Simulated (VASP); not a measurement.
# LiPb (R-3m) in VASP: further runs

LiPb is run at these levels: PBEsol; tasks: single point.

Everything below comes from runs of VASP 6.6.1. Logs are shortened: lines on timing, memory, paths and dates and some standing lists are left out, and cuts for length are marked.

**1. The cell of the first run**

Symmetry: R-3m, No. 166, trigonal system. The conventional cell has a = 5.372 Å, b = 5.372 Å, c = 5.333 Å, α = 90.00°, β = 90.00°, γ = 120.00°. Li (site symmetry -3m) has 8 Pb at 2.67 to 3.23 Å and 6 Li at 3.57 Å within 3.6 Å. Within 3.6 Å of Pb (site symmetry -3m) lie 8 Li at 2.67 to 3.23 Å and 6 Pb at 3.57 Å.

**2. Single point, PBEsol**

File INCAR:

```
ALGO = Fast
EDIFF = 1E-6
ENCUT = 520
GGA = PS
ISIF = 2
ISMEAR = 0
LASPH = T
LCHARG = F
LREAL = F
LWAVE = F
NBANDS = 16
NELM = 80
PREC = Accurate
SIGMA = 0.15
```

File KPOINTS:

```
k-points
0
Gamma
  15 15 15
```

File POSCAR:

```
LiPb
1.0
    2.6860417556      1.5507869306      1.7775551208
   -2.6860417556      1.5507869306      1.7775551208
    0.0000000000     -3.1015738613      1.7775551208
Li Pb
1 1
Direct
    0.5000000000      0.5000000000      0.5000000000
    0.0000000000      0.0000000000      0.0000000000
```

Potentials or basis: VASP PAW PBE potentials, release 64 (Li_sv, Pb_d).

The run is started by

```console
cat potpaw_PBE.64/Li_sv/POTCAR potpaw_PBE.64/Pb_d/POTCAR > POTCAR
mpirun -np 1 vasp_std > vasp.out
```

OUTCAR:

```text
EDIFF = 1E-6
   ENCUT = 520
   GGA = PS
   ISIF = 2
   ISMEAR = 0
   LASPH = T
   LREAL = F
   NELM = 80
   PREC = Accurate

 ion  position               nearest neighbor table
   1  0.500  0.500  0.500-   2 2.67   2 2.67   2 3.23   2 3.23   2 3.23   2 3.23   2 3.23   2 3.23

   2  0.000  0.000  0.000-   1 2.67   1 2.67   1 3.23   1 3.23   1 3.23   1 3.23   1 3.23   1 3.23

  LATTYP: Found a trigonal (rhomboedric) cell.
 ALAT       =     3.5748374263
 COS(alpha) =    -0.1291273389

  Lattice vectors:

 A1 = (   2.6860417556,   1.5507869306,   1.7775551208)
 A2 = (  -2.6860417556,   1.5507869306,   1.7775551208)
 A3 = (   0.0000000000,  -3.1015738613,   1.7775551208)

Analysis of symmetry for initial positions (statically):
=====================================================================
 Subroutine PRICEL returns:
 Original cell was already a primitive cell.

 Routine SETGRP: Setting up the symmetry group for a
 trigonal (rhombohedral) supercell.

 Subroutine GETGRP returns: Found 12 space group operations
 (whereof 12 operations were pure point group operations)
 out of a pool of 12 trial point group operations.

The static configuration has the point symmetry D_3d.

Analysis of symmetry for dynamics (positions and initial velocities):
=====================================================================
 Subroutine PRICEL returns:
 Original cell was already a primitive cell.

 Routine SETGRP: Setting up the symmetry group for a
 trigonal (rhombohedral) supercell.

 Subroutine GETGRP returns: Found 12 space group operations
 (whereof 12 operations were pure point group operations)
 out of a pool of 12 trial point group operations.

The dynamic configuration has the point symmetry D_3d.

 Subroutine INISYM returns: Found 12 space group operations
 (whereof 12 operations are pure point group operations),
 and found     1 'primitive' translations

----------------------------------------------------------------------------------------

                                     Primitive cell

  volume of cell :      44.4262

  direct lattice vectors                    reciprocal lattice vectors
     2.686041756  1.550786931  1.777555121     0.186147516  0.107472318  0.187523486
    -2.686041756  1.550786931  1.777555121    -0.186147516  0.107472318  0.187523486
     0.000000000 -3.101573861  1.777555121     0.000000000 -0.214944637  0.187523486

  length of vectors
     3.574837426  3.574837426  3.574837426     0.285247708  0.285247708  0.285247708

  position of ions in fractional coordinates (direct lattice)
     0.500000000  0.500000000  0.500000000
     0.000000000  0.000000000  0.000000000

  ion indices of the primitive-cell ions
   primitive index   ion index
                 1           1
                 2           2

----------------------------------------------------------------------------------------

 KPOINTS: k-points

Automatic generation of k-mesh.
 Grid dimensions read from file:
 generate k-points for:   15   15   15

 Generating k-lattice:

  Cartesian coordinates                     Fractional coordinates (reciprocal lattice)
     0.012409834  0.007164821  0.012501566     0.066666667  0.000000000  0.000000000
    -0.012409834  0.007164821  0.012501566     0.000000000  0.066666667  0.000000000
     0.000000000 -0.014329642  0.012501566     0.000000000  0.000000000  0.066666667

  Length of vectors
     0.019016514  0.019016514  0.019016514

  Shift w.r.t. Gamma in fractional coordinates (k-lattice)
     0.000000000  0.000000000  0.000000000

 Subroutine IBZKPT returns following result:
 ===========================================

 Found    344 irreducible k-points:

 Following reciprocal coordinates:
            Coordinates               Weight
  0.000000  0.000000  0.000000      1.000000
  0.066667  0.000000 -0.000000      6.000000
  0.133333 -0.000000 -0.000000      6.000000
  0.200000  0.000000  0.000000      6.000000
  0.266667 -0.000000 -0.000000      6.000000
  0.333333 -0.000000 -0.000000      6.000000
[... 16 lines left out ...]
  0.133333  0.133333 -0.000000      6.000000
  0.200000  0.133333 -0.000000     12.000000
 [... further k-points ...]
   k-points           NKPTS =    344   k-points in BZ     NKDIM =    344   number of bands    NBANDS=     16
   number of dos      NEDOS =    301   number of ions     NIONS =      2
   total plane-waves  NPLWV =  21952
   dimension x,y,z NGX =    28 NGY =   28 NGZ =   28
   dimension x,y,z NGXF=    56 NGYF=   56 NGZF=   56
   ions per type =               1   1
   NGX,Y,Z   is equivalent  to a cutoff of  13.02, 13.02, 13.02 a.u.
   NGXF,Y,Z  is equivalent  to a cutoff of  26.04, 26.04, 26.04 a.u.
 SYSTEM =  unknown system
   PREC   = accura    normal or accurate (medium, high low for compatibility)
   ISTART =      0    job   : 0-new  1-cont  2-samecut
   ICHARG =      2    charge: 1-file 2-atom 10-const
   ISPIN  =      1    spin polarized calculation?
   LNONCOLLINEAR =      F non collinear calculations
   LSORBIT =      F    spin-orbit coupling
   LASPH  =      T    aspherical Exc in radial PAW
   ENCUT  =  520.0 eV  38.22 Ry    6.18 a.u.   6.65  6.65  6.65*2*pi/ulx,y,z
   NELM   =     80;   NELMIN=  2; NELMDL= -5     # of ELM steps
   EDIFF  = 0.1E-05   stopping-criterion for ELM
   LREAL  =      F    real-space projection
   EDIFFG = 0.1E-04   stopping-criterion for IOM
   NSW    =      0    number of steps for IOM
   IBRION =     -1    ionic relax: 0-MD 1-quasi-New 2-CG
   NFREE  =      0    steps in history (QN), initial steepest desc. (CG)
   ISIF   =      2    stress and relaxation
   ISYM   =      2    0-nonsym 1-usesym 2-fastsym
   POTIM  = 0.5000    time-step for ionic-motion
   TEBEG  =    0.0;   TEEND  =   0.0 temperature during run
   PSTRESS=    0.0 pullay stress
   NELECT =      17.0000    total number of electrons
   NUPDOWN=      -1.0000    fix difference up-down
   EMIN   =  10.00;   EMAX   =-10.00  energy-range for DOS
   EFERMI =   0.00;   METHOD = LEGACY
   ISMEAR =     0;   SIGMA  =   0.15  broadening in eV -4-tet -1-fermi 0-gaus
   EFERMI_NEDOS =   21; number of points for ismear=-14 and -15
   IALGO  =     68    algorithm
   IMIX   =      4    mixing-type and parameters
     AMIX     =   0.40;   BMIX     =  1.00
     AMIX_MAG =   1.60;   BMIX_MAG =  1.00
  volume/ion in A,a.u.               =      22.21       149.90
  Fermi-wavevector in a.u.,A,eV,Ry     =   1.188533  2.246002 19.219749  1.412612
  Thomas-Fermi vector in A             =   2.324661
   LORBIT       =      0    0 simple, 1 ext, 2 COOP (PROOUT), +10 PAW based schemes
   GGA     = PS    functional components
   LHFCALC =     F    Hartree Fock is set to
   AEXX    =    0.0000 exact exchange contribution
   IVDW    =     0    specifies the selected vdW correction
   LEPSILON=     F    determine dielectric tensor
   LRPA    =     F    only Hartree local field effects (RPA)
 non-spin polarized calculation
 RMM-DIIS sequential band-by-band and
 Gauss-broadening in eV      SIGMA  =   0.15
  energy-cutoff  :      520.00
  volume of cell :       44.43
 maximum number of plane-waves:      1209
   NGX = 13   NGY = 13   NGZ = 13

 number of electron      17.0000011 magnetization

 Free energy of the ion-electron system (eV)
  ---------------------------------------------------
  ext. energy  EPLUGINS =         0.00000000
  ---------------------------------------------------
  free energy    TOTEN  =        -6.36114638 eV

  energy without entropy =       -6.35275548  energy(sigma->0) =       -6.35695093

 E-fermi :   5.2358     XC(G=0):  -9.5463

 val. band max:        5.2253741411   @ k =   0.4000   0.2667   0.2667
 cond. band min:       5.2406774116   @ k =  -0.2667   0.3333   0.2667
 fundamental gap:      0.0153032705
 Fermi energy:         5.2357981224

 k-point     1 :       0.0000    0.0000    0.0000
  band No.  band energies     occupation
      1     -40.5314      2.00000
      2     -11.4973      2.00000
      3     -11.4973      2.00000
      4     -11.3254      2.00000
      5     -11.2708      2.00000
      6     -11.2708      2.00000
[... 8 lines left out ...]
     15      15.4239      0.00000
     16      18.4247      0.00000

 k-point     2 :       0.0667    0.0000   -0.0000
  band No.  band energies     occupation
      1     -40.5313      2.00000
      2     -11.4969      2.00000
      3     -11.4889      2.00000
      4     -11.3273      2.00000
      5     -11.2734      2.00000
      6     -11.2718      2.00000
[... 8 lines left out ...]
     15      15.3240      0.00000
     16      18.1066      0.00000

 k-point     3 :       0.1333   -0.0000   -0.0000
  band No.  band energies     occupation
      1     -40.5312      2.00000
      2     -11.4957      2.00000
      3     -11.4653      2.00000
      4     -11.3330      2.00000
      5     -11.2805      2.00000
      6     -11.2742      2.00000
[... 8 lines left out ...]
     15      14.9873      0.00000
     16      17.7486      0.00000

 k-point     4 :       0.2000    0.0000    0.0000
  band No.  band energies     occupation
      1     -40.5309      2.00000
      2     -11.4941      2.00000
      3     -11.4317      2.00000
      4     -11.3414      2.00000
      5     -11.2909      2.00000
      6     -11.2767      2.00000
[... 8 lines left out ...]
     15      15.6167      0.00000
     16      17.6901      0.00000

 k-point     5 :       0.2667   -0.0000   -0.0000
  band No.  band energies     occupation
      1     -40.5307      2.00000
      2     -11.4925      2.00000
      3     -11.3985      2.00000
      4     -11.3469      2.00000
      5     -11.3025      2.00000
      6     -11.2785      2.00000
[... 8 lines left out ...]
     15      17.1508      0.00000
     16      17.8374      0.00000

 k-point     6 :       0.3333   -0.0000   -0.0000
  band No.  band energies     occupation
      1     -40.5304      2.00000
      2     -11.4911      2.00000
      3     -11.3865      2.00000
      4     -11.3333      2.00000
      5     -11.3133      2.00000
      6     -11.2795      2.00000
[... 8 lines left out ...]
     15      16.8421      0.00000
     16      17.7165      0.00000

 k-point     7 :       0.4000    0.0000    0.0000
  band No.  band energies     occupation
      1     -40.5302      2.00000
      2     -11.4903      2.00000
      3     -11.3910      2.00000
      4     -11.3216      2.00000
      5     -11.3092      2.00000
      6     -11.2800      2.00000
[... 8 lines left out ...]
     15      16.1226      0.00000
     16      16.9778      0.00000

 k-point     8 :       0.4667   -0.0000    0.0000
  band No.  band energies     occupation
      1     -40.5301      2.00000
      2     -11.4900      2.00000
      3     -11.3954      2.00000
      4     -11.3260      2.00000
      5     -11.2944      2.00000
      6     -11.2801      2.00000
[... 8 lines left out ...]
     15      15.6538      0.00000
     16      16.2897      0.00000

 k-point     9 :       0.0667    0.0667   -0.0000
  band No.  band energies     occupation
      1     -40.5312      2.00000
      2     -11.4924      2.00000
      3     -11.4848      2.00000
      4     -11.3298      2.00000
      5     -11.2744      2.00000
      6     -11.2736      2.00000
[... 8 lines left out ...]
     15      15.4015      0.00000
     16      18.1745      0.00000
[... 172 lines left out ...]
 k-point    19 :      -0.2667    0.0667    0.0000
  band No.  band energies     occupation
      1     -40.5306      2.00000
      2     -11.4860      2.00000
      3     -11.3949      2.00000
      4     -11.3467      2.00000
      5     -11.3058      2.00000
      6     -11.2812      2.00000
[... 8 lines left out ...]
     15      17.0199      0.00000
     16      17.5718      0.00000

 k-point    20 :      -0.2000    0.0667    0.0000
  band No.  band energies     occupation
      1     -40.5309      2.00000
      2     -11.4878      2.00000
      3     -11.4278      2.00000
      4     -11.3417      2.00000
      5     -11.2939      2.00000
      6     -11.2794      2.00000
[... 8 lines left out ...]
     15      15.3640      0.00000
     16      17.4290      0.00000

 k-point    21 :      -0.1333    0.0667    0.0000
  band No.  band energies     occupation
      1     -40.5311      2.00000
      2     -11.4898      2.00000
      3     -11.4615      2.00000
      4     -11.3336      2.00000
      5     -11.2833      2.00000
      6     -11.2767      2.00000
[... 8 lines left out ...]
     15      14.7085      0.00000
     16      17.4551      0.00000

 k-point    22 :      -0.0667    0.0667    0.0000
  band No.  band energies     occupation
      1     -40.5313      2.00000
      2     -11.4926      2.00000
      3     -11.4839      2.00000
      4     -11.3285      2.00000
      5     -11.2759      2.00000
      6     -11.2738      2.00000
[... 8 lines left out ...]
     15      15.0920      0.00000
     16      17.7303      0.00000

 k-point    23 :       0.1333    0.1333   -0.0000
  band No.  band energies     occupation
      1     -40.5308      2.00000
      2     -11.4790      2.00000
      3     -11.4488      2.00000
      4     -11.3421      2.00000
      5     -11.2849      2.00000
      6     -11.2814      2.00000
[... 8 lines left out ...]
     15      15.2697      0.00000
     16      17.8913      0.00000

 k-point    24 :       0.2000    0.1333   -0.0000
  band No.  band energies     occupation
      1     -40.5307      2.00000
      2     -11.4736      2.00000
      3     -11.4185      2.00000
      4     -11.3507      2.00000
      5     -11.2944      2.00000
      6     -11.2852      2.00000
[... 8 lines left out ...]
     15      16.2918      0.00000
     16      16.7509      0.00000

 [... further k-points ...]

------------------------ aborting loop because EDIFF is reached ----------------------------------------

  FORCE on cell =-STRESS in cart. coord.  units (eV):
  Direction    XX          YY          ZZ          XY          YZ          ZX
  --------------------------------------------------------------------------------------
  -------------------------------------------------------------------------------------
  Total       -1.0375493     -1.0375493      2.3150126      0.0000000     -0.0000000     -0.0000000
  in kB      -37.4179595    -37.4179595     83.4881292      0.0000000     -0.0000000     -0.0000000
  external PRESSURE =       2.8840701 kB  Pullay stress =       0.0000000 kB

 VOLUME and BASIS-vectors are now :
 -----------------------------------------------------------------------------
  energy-cutoff  :      520.00
  volume of cell :       44.43
      direct lattice vectors                 reciprocal lattice vectors
     2.686041756  1.550786931  1.777555121     0.186147516  0.107472318  0.187523486
    -2.686041756  1.550786931  1.777555121    -0.186147516  0.107472318  0.187523486
     0.000000000 -3.101573861  1.777555121     0.000000000 -0.214944637  0.187523486

 POSITION                                       TOTAL-FORCE (eV/Angst)
 -----------------------------------------------------------------------------------
      0.00000     -0.00000      2.66633         0.000000      0.000000     -0.000000
      0.00000      0.00000      0.00000        -0.000000     -0.000000      0.000000
 -----------------------------------------------------------------------------------
    total drift:                               -0.000000     -0.000000      0.000000

  FREE ENERGIE OF THE ION-ELECTRON SYSTEM (eV)
  ---------------------------------------------------
  free  energy   TOTEN  =        -6.3611463758 eV

  energy  without entropy=       -6.3527554753  energy(sigma->0) =       -6.35695093
```

Run time: 4.5 min. Hardware: 1 thread of Intel Xeon 6975P-C (Granite Rapids), shared host; peak memory 0.33 GiB.

What came out:

| Quantity | Value |
| --- | --- |
| Free energy | -6.3611 eV |
| Band gap on the k mesh | zero (an odd number of electrons rules out a gap without spin polarisation) |

Caveat: the cutoff is under 1.25 times the usual one of these potentials, so pressure, stress and relaxed cells hold a basis-set (Pulay) error; the PAW data sets were made with another functional, which shifts forces and pressure a little; spin-orbit coupling is left out, which moves the levels of the heavy elements.

**3. Single point, PBEsol**

File INCAR:

```
SYSTEM = LiPb
ALGO = Fast ; EDIFF = 1E-6
ENCUT = 520 ; GGA = PS
ISIF = 2 ; ISMEAR = 0
LASPH = .TRUE. ; LCHARG = .FALSE.
LREAL = .FALSE. ; LWAVE = .FALSE.
NBANDS = 16 ; NELM = 80
PREC = Accurate ; SIGMA = 0.15
```

File KPOINTS:

```
k-points
0
G
  15 15 15
  0 0 0
```

File POSCAR:

```
LiPb
1.0
    2.2846953857      1.3190694959      2.4569254955
   -2.2846953857      1.3190694959      2.4569254955
    0.0000000000     -2.6381389919      2.4569254955
Li Pb
1 1
Direct
    0.5000000000      0.5000000000      0.5000000000
    0.0000000000      0.0000000000      0.0000000000
```

Potentials or basis: VASP PAW PBE potentials, release 64 (Li_sv, Pb_d).

The run is started by

```console
cat potpaw_PBE.64/Li_sv/POTCAR potpaw_PBE.64/Pb_d/POTCAR > POTCAR
mpirun -np 1 vasp_std > vasp.out
```

It took 4 min on 1 thread of Intel Xeon 6975P-C (Granite Rapids), shared host; peak memory 0.33 GiB.

The run converged. Its results:

```yaml
Free_energy: -6.3772 eV
Band_gap_on_the_k_mesh: zero (an odd number of electrons rules out a gap without spin polarisation)
```

Levels at points of the mesh, in eV from the Fermi level:
```tsv
k point	band 4	band 5	band 6	band 7	band 8	band 9	band 10	band 11	band 12	band 13
(0.00, 0.00, 0.00)	-16.60	-16.60	-16.59	-10.38	2.11	2.11	3.72	5.83	6.92	6.92
```

Caveat: the cutoff is under 1.25 times the usual one of these potentials, so pressure, stress and relaxed cells hold a basis-set (Pulay) error; the PAW data sets were made with another functional, which shifts forces and pressure a little; spin-orbit coupling is left out, which moves the levels of the heavy elements.
